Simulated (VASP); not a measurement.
# SrMn2As2: the relaxed cell at several levels, part 4 of 7

Aim: relax SrMn2As2 with several functionals and dispersion schemes, and compare the cells. The start is a computed cell from the Materials Project.

VASP 6.6.1, plane waves and PAW; the level of theory is named at each step.

Still holding for the runs below: The k-mesh is coarse for a metal.

So far. Step 6 (Magnetic order: antiferromagnetic, q = (1/2, 1/2, 0)): The energy lies -32.6 meV an atom from the first pattern. The run ends antiferromagnetic with a largest moment of 3.17 μB, and the mesh shows no gap. Step 7 (The orders side by side): The session goes on in the lowest magnetic state found: antiferromagnetic. The next one lies 32.8 meV an atom higher.

### Step 8. Relaxation with LDA

This step: LDA, spin-polarised from an antiferromagnetic start; plane waves and PAW (Sr_sv, Mn_pv, As) (VASP 6.6.1).

System of this step: SrMn2As2. The structure is trigonal, space group P-3m1 (No. 164). The conventional cell has a = 4.076 Å, b = 4.076 Å, c = 7.351 Å, α = 90.00°, β = 90.00°, γ = 120.00°. Nearest to Sr lie 6 As at 3.14 Å. Nearest to Mn lie 4 As at 2.43 to 2.48 Å. Nearest to As lie 4 Mn at 2.43 to 2.48 Å and 3 Sr at 3.14 Å. Farther neighbours are not listed.

The start need not lie at this functional's minimum. ISIF = 3 frees volume, shape and positions, and EDIFFG sets the threshold on forces and stress at which the search stops.

Input file INCAR:

```
SYSTEM = SrMn2As2
PREC = Accurate
ENCUT = 520
EDIFF = 1E-06
NELM = 100
ISMEAR = -1
SIGMA = 0.05
LREAL = .FALSE.
ALGO = Normal
GGA = CA
NBANDS = 31
ISPIN = 2
MAGMOM = 0 3.15 -3.15 0.01 -0.01
LASPH = .TRUE.
LMAXMIX = 4
LORBIT = 11
LWAVE = .FALSE.
LCHARG = .FALSE.
KPAR = 8
IBRION = 2
NSW = 60
ISIF = 3
EDIFFG = -0.01
```

Input file POSCAR:

```
SrMn2As2
1.0
    4.0763099881      0.0000000000      0.0000000000
   -2.0381549941      3.5301880034      0.0000000000
    0.0000000000      0.0000000000      7.3514670000
Sr Mn As
1 2 2
Direct
    0.0000000000      0.0000000000      0.0000000000
    0.6666666700      0.3333333300      0.3876830000
    0.3333333300      0.6666666700      0.6123170000
    0.6666666700      0.3333333300      0.7179570000
    0.3333333300      0.6666666700      0.2820430000
```

Input file KPOINTS:

```
Automatic mesh
0
Gamma
6 6 3
0 0 0
```

The projector-augmented-wave data sets are Sr_sv, Mn_pv and As (PBE family, release 64).

On the command line:

```sh
$ mpirun -np 8 vasp_std
```

Output:

```text
[... set-up lines as in an earlier step ...]
 entering main loop
       N       E                     dE             d eps       ncg     rms          rms(c)
DAV:   1     0.439576793225E+03    0.43958E+03   -0.24467E+04  2260   0.152E+03
DAV:   2    -0.605462546770E+01   -0.44563E+03   -0.42729E+03  2173   0.415E+02
DAV:   3    -0.378386677018E+02   -0.31784E+02   -0.30482E+02  2652   0.111E+02
DAV:   4    -0.390062851838E+02   -0.11676E+01   -0.11603E+01  3219   0.181E+01
DAV:   5    -0.390479026821E+02   -0.41617E-01   -0.41598E-01  2824   0.295E+00    0.300E+01
DAV:   6    -0.459979889424E+02   -0.69501E+01   -0.93389E+01  2667   0.722E+01    0.411E+01
DAV:   7    -0.348529321599E+02    0.11145E+02   -0.68094E+01  2529   0.653E+01    0.134E+01
DAV:   8    -0.350780769796E+02   -0.22514E+00   -0.47974E+00  2460   0.105E+01    0.926E+00
DAV:   9    -0.348609205626E+02    0.21716E+00   -0.10357E+00  2787   0.724E+00    0.410E+00
DAV:  10    -0.348671323395E+02   -0.62118E-02   -0.33701E-01  2974   0.381E+00    0.111E+00
DAV:  11    -0.348734286362E+02   -0.62963E-02   -0.33039E-02  2586   0.124E+00    0.513E-01
DAV:  12    -0.348731954262E+02    0.23321E-03   -0.31635E-03  2897   0.339E-01    0.281E-01
DAV:  13    -0.348730247670E+02    0.17066E-03   -0.20298E-03  2880   0.372E-01    0.921E-02
DAV:  14    -0.348730259907E+02   -0.12236E-05   -0.90842E-04  3092   0.199E-01    0.667E-02
DAV:  15    -0.348730159478E+02    0.10043E-04   -0.12683E-04  2404   0.957E-02    0.329E-02
DAV:  16    -0.348730137912E+02    0.21566E-05   -0.60885E-05  2999   0.509E-02    0.114E-02
DAV:  17    -0.348730143573E+02   -0.56610E-06   -0.54708E-06  2200   0.125E-02
   1 F= -.34873014E+02 E0= -.34859165E+02  d E =-.348730E+02  mag=    -0.0000
 curvature:   0.00 expect dE= 0.000E+00 dE for cont linesearch  0.000E+00
 trial: gam= 0.00000 g(F)=  0.429E-01 g(S)=  0.322E+00 ort = 0.000E+00 (trialstep = 0.100E+01)
 search vector abs. value=  0.365E+00
 bond charge predicted
       N       E                     dE             d eps       ncg     rms          rms(c)
DAV:   1    -0.421126740938E+02   -0.72397E+01   -0.10407E+02  2366   0.123E+02    0.295E+01
DAV:   2    -0.497198088205E+02   -0.76071E+01   -0.12355E+02  2420   0.889E+01    0.442E+01
DAV:   3    -0.353203501174E+02    0.14399E+02   -0.85494E+01  2398   0.746E+01    0.116E+01
DAV:   4    -0.351691926389E+02    0.15116E+00   -0.68290E+00  2548   0.135E+01    0.682E+00
DAV:   5    -0.349863202810E+02    0.18287E+00   -0.55084E-01  3516   0.481E+00    0.497E+00
DAV:   6    -0.349997297415E+02   -0.13409E-01   -0.26257E-01  3733   0.333E+00    0.317E+00
DAV:   7    -0.350103827091E+02   -0.10653E-01   -0.19295E-01  3395   0.308E+00    0.152E+00
DAV:   8    -0.350096623246E+02    0.72038E-03   -0.43389E-02  3310   0.142E+00    0.519E-01
DAV:   9    -0.350098181171E+02   -0.15579E-03   -0.84547E-03  3251   0.528E-01    0.242E-01
DAV:  10    -0.350098527869E+02   -0.34670E-04   -0.13330E-03  3425   0.227E-01    0.905E-02
DAV:  11    -0.350098270825E+02    0.25704E-04   -0.16660E-04  3236   0.763E-02    0.427E-02
DAV:  12    -0.350098277107E+02   -0.62823E-06   -0.77900E-05  3352   0.762E-02    0.207E-02
DAV:  13    -0.350098285081E+02   -0.79743E-06   -0.10351E-05  2315   0.184E-02    0.139E-02
DAV:  14    -0.350098275732E+02    0.93495E-06   -0.38110E-06  2132   0.169E-02
   2 F= -.35009828E+02 E0= -.34995056E+02  d E =-.136813E+00  mag=    -0.0000
[... from here on, the cycles between the ionic steps are left out ...]
   3 F= -.35023881E+02 E0= -.35009419E+02  d E =-.150867E+00  mag=    -0.0000
   4 F= -.35026670E+02 E0= -.35011745E+02  d E =-.278856E-02  mag=    -0.0000
   5 F= -.35026797E+02 E0= -.35011757E+02  d E =-.291557E-02  mag=     0.0000
   6 F= -.35026227E+02 E0= -.35010948E+02  d E =-.234609E-02  mag=    -0.0000
   7 F= -.35026718E+02 E0= -.35011590E+02  d E =-.283689E-02  mag=     0.0000
   8 F= -.35026766E+02 E0= -.35011670E+02  d E =-.288467E-02  mag=     0.0000
   9 F= -.35026785E+02 E0= -.35011714E+02  d E =-.290370E-02  mag=    -0.0000
  10 F= -.35026790E+02 E0= -.35011732E+02  d E =-.290901E-02  mag=    -0.0000
  11 F= -.35027811E+02 E0= -.35012807E+02  d E =-.102037E-02  mag=    -0.0000
  12 F= -.35028562E+02 E0= -.35013718E+02  d E =-.177186E-02  mag=    -0.0000
  13 F= -.35028950E+02 E0= -.35014296E+02  d E =-.388231E-03  mag=    -0.0000
  14 F= -.35028971E+02 E0= -.35014283E+02  d E =-.409337E-03  mag=     0.0000
  15 F= -.35028950E+02 E0= -.35014228E+02  d E =-.388432E-03  mag=    -0.0000
  16 F= -.35028937E+02 E0= -.35014205E+02  d E =-.375387E-03  mag=     0.0000
  17 F= -.35028948E+02 E0= -.35014219E+02  d E =-.385790E-03  mag=    -0.0000
  18 F= -.35029013E+02 E0= -.35014329E+02  d E =-.654223E-04  mag=    -0.0000
  19 F= -.35029014E+02 E0= -.35014319E+02  d E =-.665530E-04  mag=    -0.0000
  20 F= -.35029002E+02 E0= -.35014296E+02  d E =-.539918E-04  mag=    -0.0000
  21 F= -.35028991E+02 E0= -.35014278E+02  d E =-.427794E-04  mag=    -0.0000
  22 F= -.35028998E+02 E0= -.35014289E+02  d E =-.503616E-04  mag=    -0.0000
  23 F= -.35029001E+02 E0= -.35014293E+02  d E =-.528398E-04  mag=    -0.0000
  24 F= -.35029017E+02 E0= -.35014350E+02  d E =-.164515E-04  mag=    -0.0000
  25 F= -.35028927E+02 E0= -.35014383E+02  d E =0.739163E-04  mag=    -0.0000
  26 F= -.35029001E+02 E0= -.35014391E+02  d E =-.505001E-06  mag=    -0.0000
  27 F= -.35029012E+02 E0= -.35014382E+02  d E =-.109809E-04  mag=    -0.0000
  28 F= -.35029016E+02 E0= -.35014369E+02  d E =-.158108E-04  mag=    -0.0000
  29 F= -.35029017E+02 E0= -.35014361E+02  d E =-.167082E-04  mag=    -0.0000
 curvature:  -0.17 expect dE=-0.159E-04 dE for cont linesearch -0.876E-05
 ZBRENT: bisectioning
 opt :   0.8737  next Energy=   -35.029021 (dE=-0.209E-04)
 bond charge predicted
       N       E                     dE             d eps       ncg     rms          rms(c)
DAV:   1    -0.350290235083E+02   -0.60143E-05   -0.65473E-05  2252   0.978E-02    0.269E-02
DAV:   2    -0.350290305534E+02   -0.70450E-05   -0.10660E-04  2532   0.101E-01    0.367E-02
DAV:   3    -0.350290170978E+02    0.13456E-04   -0.38862E-05  2532   0.634E-02    0.409E-03
DAV:   4    -0.350290170916E+02    0.61764E-08   -0.24832E-06  2032   0.705E-03
  30 F= -.35029017E+02 E0= -.35014356E+02  d E =-.164564E-04  mag=     0.0000
 curvature:  -0.08 expect dE=-0.284E-05 dE for cont linesearch -0.111E-05
 trial: gam= 0.00000 g(F)=  0.387E-05 g(S)=  0.324E-04 ort =-0.233E-04 (trialstep = 0.804E+00)
 search vector abs. value=  0.363E-04
 reached required accuracy - stopping structural energy minimisation
```

It took 6.4 min on 8 MPI ranks of AMD EPYC 7R43, shared host; peak memory 2 GiB; 51 min of CPU time.

OUTCAR, selected parts (step 8):

```text
   ENCUT  =  520.0 eV  38.22 Ry    6.18 a.u.   7.58  7.58 13.67*2*pi/ulx,y,z

   NELECT =      46.0000    total number of electrons

 E-fermi :   5.2846

 spin component 1
 k-point     1 :       0.0000    0.0000    0.0000
  band No.  band energies     occupation
    ...
     17       2.3492      1.00000
     18       2.3492      1.00000
     19       3.7918      1.00000
     20       3.7918      1.00000
     21       4.9187      0.99934
     22       5.5568      0.00430
     23       5.5568      0.00430
     24       6.6713      0.00000
     25       6.6713      0.00000
     26       6.8358      0.00000
    ...

 k-point     2 :       0.1667    0.0000    0.0000
  band No.  band energies     occupation
    ...
     18       2.4185      1.00000
     19       3.5864      1.00000
     20       3.7433      1.00000
     21       4.8363      0.99987
     22       5.0491      0.99108
     23       5.2888      0.47921
     24       5.7260      0.00015
     25       6.5909      0.00000
     26       6.8901      0.00000
     27       7.4355      0.00000
    ...

  Total       -0.0236880     -0.0236880     -0.0473171      0.0000000     -0.0000000     -0.0000000
  in kB       -0.3876114     -0.3876114     -0.7742590      0.0000000     -0.0000000     -0.0000000
  external PRESSURE =      -0.5164939 kB  Pullay stress =       0.0000000 kB

 POSITION                                       TOTAL-FORCE (eV/Angst)
 -----------------------------------------------------------------------------------
      0.00000      0.00000      0.00000         0.000000     -0.000000     -0.000000
      1.99123      1.14964      2.80591         0.000000      0.000000     -0.003201
     -0.00000      2.29928      4.32274        -0.000000     -0.000000      0.003201
      1.99123      1.14964      5.11094        -0.000000     -0.000000      0.005461
     -0.00000      2.29928      2.01770         0.000000      0.000000     -0.005461
 -----------------------------------------------------------------------------------
    total drift:                                0.000000      0.000000      0.000000

  FREE ENERGIE OF THE ION-ELECTRON SYSTEM (eV)
  ---------------------------------------------------
  free  energy   TOTEN  =       -35.0290170916 eV

  energy  without entropy=      -34.9996944456  energy(sigma->0) =      -35.01435577

 reached required accuracy - stopping structural energy minimisation

 magnetization (x)
# of ion       s       p       d       tot
------------------------------------------
    1        0.000   0.000   0.000   0.000
    2        0.028   0.038   2.642   2.708
    3       -0.028  -0.038  -2.642  -2.708
    4       -0.001   0.025  -0.008   0.016
    5        0.001  -0.025   0.008  -0.016
--------------------------------------------------
tot          0.000   0.000  -0.000  -0.000

[... 5 parts as in an earlier step ...]

[... 11 further parts left out ...]
```

CONTCAR:

```
SrMn2As2
   1.00000000000000
     3.9824686864732191    0.0000000000013121   -0.0000000000000000
    -1.9912343432843225    3.4489190522660000    0.0000000000000000
    -0.0000000000000000   -0.0000000000000000    7.1286464642906946
  Sr              Mn              As
     1     2     2
Direct
     0.0000000000000000    0.0000000000000000    0.0000000000000000
     0.6666666699999979    0.3333333300000021    0.3936105328378851
     0.3333333300000021    0.6666666699999979    0.6063894671621153
     0.6666666699999979    0.3333333300000021    0.7169584157846560
     0.3333333300000021    0.6666666699999979    0.2830415842153439
```

The magnetic order is the lowest of the few collinear ones that converged above; longer or canted patterns were not tried. The run keeps the 12 symmetry operations of its start, so it cannot find a distortion of lower symmetry.

The steps of the relaxation (22 of 30):

```csv
step,energy less that of the first step (eV),largest force (eV/Å),pressure (GPa),volume (Å³)
1,0.0000,0.4953,-4.63,105.79
2,-0.1368,0.3218,1.24,96.68
4,-0.1537,0.0916,-0.06,98.06
5,-0.1538,0.1075,-0.22,97.90
7,-0.1537,0.1223,0.08,97.79
8,-0.1538,0.1176,0.13,97.84
9,-0.1538,0.1137,0.09,97.87
11,-0.1548,0.0764,0.09,97.77
12,-0.1555,0.0381,0.30,97.51
13,-0.1559,0.0081,-0.01,97.90
15,-0.1559,0.0165,0.00,97.76
16,-0.1559,0.0175,0.09,97.74
18,-0.1560,0.0041,-0.05,97.94
19,-0.1560,0.0076,-0.11,97.88
20,-0.1560,0.0106,-0.06,97.84
22,-0.1560,0.0101,0.11,97.83
23,-0.1560,0.0098,0.08,97.84
24,-0.1560,0.0044,0.11,97.91
26,-0.1560,0.0026,-0.07,98.00
27,-0.1560,0.0032,-0.10,97.97
29,-0.1560,0.0052,-0.09,97.92
30,-0.1560,0.0055,-0.05,97.91
```

```csv
"conventional cell, symmetrised",before,after,change
a (Å),4.076,3.982,-2.3 %
b (Å),4.076,3.982,-2.3 %
c (Å),7.351,7.129,-3.0 %
volume (Å³/atom),21.16,19.58,-7.4 %
```

The atoms that moved most (Å, as changes of fractional coordinates times the final cell):

```csv
atom,dx,dy,dz,length
Mn2,0.000,0.000,0.042,0.042
Mn3,0.000,0.000,-0.042,0.042
As5,0.000,0.000,0.007,0.007
As4,0.000,0.000,-0.007,0.007
```

The relaxed structure:

```xyz
5
Lattice="3.9825 0.0000 0.0000 -1.9912 3.4489 0.0000 0.0000 0.0000 7.1286" Properties=species:S:1:pos:R:3 pbc="T T T"
Sr    0.0000    0.0000    0.0000
Mn    1.9912    1.1496    2.8059
Mn    0.0000    2.2993    4.3227
As    1.9912    1.1496    5.1109
As    0.0000    2.2993    2.0177
```

Numbers from this step:

- electrons: 46
- bands: 31
- irreducible k-points: 17
- symmetry operations: 12
- free energy (TOTEN): -35.03 eV
- energy at zero smearing: -35.01 eV
- Fermi energy: 5.285 eV
- pressure: -0.05165 GPa
- SCF cycles over all ionic steps: 212

Spin moment in the PAW sphere by atom:

```csv
atom,spin moment in the PAW sphere (μB)
Sr1,0.00
Mn2,2.71
Mn3,-2.71
As4,0.02
As5,-0.02
```

It ends with a largest force of 0.005 eV/Å and a pressure of -0.05 GPa. The conventional cell has a = 3.982 and c = 7.129 Å. The largest moment is 2.71 μB.

(Part 4 of 7 ends here.)

[Lines on the potential files, build, host, timing and source positions are cut from VASP's logs without a mark.]

[Logs are printed without paths, hosts, clocks, repeated set-up lines and the standing remarks that a program may print on its own settings, such as how far it seeks lower states.]

[Hosts, paths, dates, database ids (printed as entryN), source tags and the programs' standing remarks are cut or masked in the printed files.]

[A measured line is paired with the nearest computed mode of its activity, which favours agreement.]

[In band tables of VASP the shares of atoms and orbitals are scaled to a sum of 1 inside the atoms' spheres.]
